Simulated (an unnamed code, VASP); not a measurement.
# Ni4N: VASP beside the unnamed code, part 3 of 3

Wanted: the spread between two codes on one cell, functional and k mesh.  The cell is taken from a series of runs on this material, whose earlier steps may have relaxed or scaled it; both programs get it as it stands.

VASP 6.6.1 and the unnamed code.

So far. Step 3 (VASP: single point, RPBE): The run ends at a pressure of 8.43 GPa. Step 6 (VASP: single point, LDA): The run ends at a pressure of -13.80 GPa.

## Step 7: Differences

What differs besides the data sets and the points named for the pairs above, as far as they apply: the two LDA forms differ slightly; the unnamed code makes its cores anew for this functional, VASP keeps those of its LDA data sets. Total energies have different zeros and are not compared.

Both answers:

| quantity | unnamed code | VASP | difference |
| --- | --- | --- | --- |
| total moment (μB) | 1.21 | 1.06 | +0.15 |
| moment on Ni1 (μB) | 0.60 | 0.54 | +0.06 |
| moment on Ni2 (μB) | 0.20 | 0.17 | +0.03 |
| moment on Ni3 (μB) | 0.20 | 0.17 | +0.03 |
| moment on Ni4 (μB) | 0.20 | 0.17 | +0.03 |

## Step 8: unnamed code: single point, PBEsol

With cell and atoms fixed, the geometry can't cause a difference; cores, projectors, grids and the points listed under the comparison can.

The cell is taken from a series of runs on this material, whose earlier steps may have relaxed or scaled it; both programs get it as it stands.

Contents of input.yaml:

```yaml
crystal:
  lattice:
    - [3.715139, 0.0, 0.0]
    - [0.0, 3.715139, 0.0]
    - [0.0, 0.0, 3.715139]
  atoms:
    - { symbol: Ni, position: [0.0, 0.0, 0.0], spin: 1.0 }
    - { symbol: Ni, position: [0.5, 0.5, 0.0], spin: 1.0 }
    - { symbol: Ni, position: [0.5, 0.0, 0.5], spin: 1.0 }
    - { symbol: Ni, position: [0.0, 0.5, 0.5], spin: 1.0 }
    - { symbol: "N", position: [0.5, 0.5, 0.5] }
magnetization:
  spin_polarized: true
kpoints:
  mp_grid: { grid: [12, 12, 12] }
hamiltonian:
  xc: pbesol
scf:
  occupations: { method: fermi_dirac, width: 0.1 }
checkpoint:
  write: ground.run
  compress: false
  write_wavefunctions: false
  write_every: 100000
```

The run is started by

```
$ dft run input.yaml --threads 4 --pin off --max-ram 8192MiB --backend cpu --events-out ev --progress --plain --runs-dir out
```

Numbers of over 12 decimals in the logs are rounded to 6 here.

Output:

```text
[...]
Crystal: 5 atoms, lattice volume = 51.277 Å³
Basis set: ecut = 420 eV, 1021 PW (Γ)
Bands: 49, of which v1, the nominal top of the filled ones, is band 39 counted from 1 (38 counted from 0)
Symmetry: 48 space group operations
[...]
k-points: 84 of 1728
[...]
Starting moments: Σ|m| = 4 μB on 4 of 5 sites
[...]
Absolute magnetization: 1.4749 μB (∫|ρ↑−ρ↓|, with the PAW one-centre terms)
[...]
Per-site moments (μB) at R_I (Å): [(0.663894, 1.083637), (0.233886, 0.76624741875), (0.233886, 0.76624741875), (0.233886, 0.76624741875), (0.025477, 0.76624741875)]
Free energy (F): -23598.236381 eV
[...]
Internal energy: -23597.980290 eV  (E = F + TS)
E sigma→0 (E₀):  -23598.108335 eV
Entropy (-TS):   -0.256091 eV (-51.218 meV/atom)
Fermi energy:    16.615943 eV
[...]
[key lines of the parts left out:]
SCF converged after 15 iterations
Magnetization: 1.3741 μB (39.1871 up, 37.8129 down)
```

Wall time 8.6 s (4 threads of Intel Xeon Platinum 8375C at 2.90GHz (Ice Lake), shared host); peak memory 0.82 GiB.

## Step 9: VASP: single point, PBEsol

The same cell, functional, mesh and smearing now go to VASP, with its own data sets and cutoff.

Contents of INCAR:

```
SYSTEM = Ni4N
PREC = Accurate
ENCUT = 520
EDIFF = 1E-06
NELM = 100
ISMEAR = -1
SIGMA = 0.1
LREAL = .FALSE.
ALGO = Normal
GGA = PS
NBANDS = 32
ISPIN = 2
MAGMOM = 0.66 0.23 0.23 0.23 0.03
LASPH = .TRUE.
LMAXMIX = 4
LORBIT = 11
LWAVE = .FALSE.
LCHARG = .FALSE.
KPAR = 4
ISIF = 2
```

Contents of POSCAR:

```
Ni4N
1.0
    3.7151390000      0.0000000000      0.0000000000
    0.0000000000      3.7151390000      0.0000000000
    0.0000000000      0.0000000000      3.7151390000
Ni N
4 1
Direct
    0.0000000000      0.0000000000      0.0000000000
    0.5000000000      0.5000000000      0.0000000000
    0.5000000000      0.0000000000      0.5000000000
    0.0000000000      0.5000000000      0.5000000000
    0.5000000000      0.5000000000      0.5000000000
```

Contents of KPOINTS:

```
Automatic mesh
0
Gamma
12 12 12
0 0 0
```

Potentials, in the order of the species: Ni and N (PBE family, release 64).

The run is started by

```
$ mpirun -np 4 vasp_std
```

Output:

```text
[banner, memory and clock lines left out]
running    4 mpi-ranks, on    1 nodes
[...]
[... a notice as in an earlier step ...]

 LDA part: xc-table for (Slater+PW92), standard interpolation
 POSCAR, INCAR and KPOINTS ok, starting setup
[...]
entering main loop
       N       E                     dE             d eps       ncg     rms          rms(c)
DAV:   1     0.323084371919E+03    0.32308E+03   -0.19829E+04 11008   0.193E+03
DAV:   2    -0.806825912434E+01   -0.33115E+03   -0.30975E+03 10984   0.375E+02
DAV:   3    -0.384493901723E+02   -0.30381E+02   -0.28872E+02 12008   0.136E+02
DAV:   4    -0.393084818400E+02   -0.85909E+00   -0.85589E+00 11920   0.231E+01
[...]
DAV:  18    -0.330542647091E+02    0.11020E-06   -0.24068E-05 12000   0.787E-02    0.280E-02
DAV:  19    -0.330542624082E+02    0.23009E-05   -0.89644E-06  8384   0.349E-02    0.672E-03
DAV:  20    -0.330542628224E+02   -0.41421E-06   -0.17818E-06  6960   0.153E-02
   1 F= -.33054263E+02 E0= -.32925539E+02  d E =-.257448E+00  mag=     1.3369
```

OUTCAR, selected parts (step 9):

```text
  Total       -2.1185940     -2.1185940     -2.1185940     -0.0000000     -0.0000000      0.0000000
  in kB      -66.1962075    -66.1962075    -66.1962075     -0.0000000     -0.0000000      0.0000000
  external PRESSURE =     -66.1962075 kB  Pullay stress =       0.0000000 kB

  FREE ENERGIE OF THE ION-ELECTRON SYSTEM (eV)
  ---------------------------------------------------
  free  energy   TOTEN  =       -33.0542628224 eV

  energy  without entropy=      -32.7968148877  energy(sigma->0) =      -32.92553886

 magnetization (x)
# of ion       s       p       d       tot
------------------------------------------
    1       -0.002  -0.001   0.650   0.647
    2        0.001  -0.002   0.229   0.227
    3        0.001  -0.002   0.229   0.227
    4        0.001  -0.002   0.229   0.227
    5       -0.000   0.024   0.000   0.024
--------------------------------------------------
tot         -0.000   0.017   1.336   1.352

[... 3 parts as in an earlier step ...]

[... 1 further part left out ...]
[key lines of the parts left out:]
E-fermi :   8.7290
```

The run ends at a pressure of -6.62 GPa.

## Step 10: Differences

The two programs side by side:

```
          quantity  unnamed  VASP  difference
 total moment (μB)    1.37  1.34       +0.04
moment on Ni1 (μB)    0.66  0.65       +0.02
moment on Ni2 (μB)    0.23  0.23       +0.01
moment on Ni3 (μB)    0.23  0.23       +0.01
moment on Ni4 (μB)    0.23  0.23       +0.01
```

## Step 11: Looking for the cause

How far does this hang on the set-up? Further runs change one program's set-up at a time, as the table lists.

| run | difference in total moment (μB) |
| --- | --- |
| as above | 0.037 |
| VASP with the data sets Ni_sv_GW and N_GW and a cutoff of 680 eV | 0.018 |
| VASP with the data sets Ni and N_h and a cutoff of 1210 eV | 0.038 |

## Step 12: What came out

* difference in total moment (single point, RPBE): 0.041 μB
* difference in total moment (single point, LDA): 0.15 μB
* difference in total moment (single point, PBEsol): 0.037 μB

The difference in total moment is 0.041 μB (single point, RPBE). For single point, PBEsol: with VASP with the data sets Ni_sv_GW and N_GW and a cutoff of 680 eV the difference in total moment shrinks in size, from 0.037 to 0.018 μB. How closely two codes agree says nothing of how well the functional describes the real material.

[Lines on the potential files, build, host, timing and source positions are cut from VASP's logs without a mark.]

[Logs are printed without paths, hosts, clocks, repeated set-up lines and the standing remarks that a program may print on its own settings, such as how far it seeks lower states.]

[Hosts, paths, dates, database ids (printed as entryN), source tags and the programs' standing remarks are cut or masked in the printed files.]
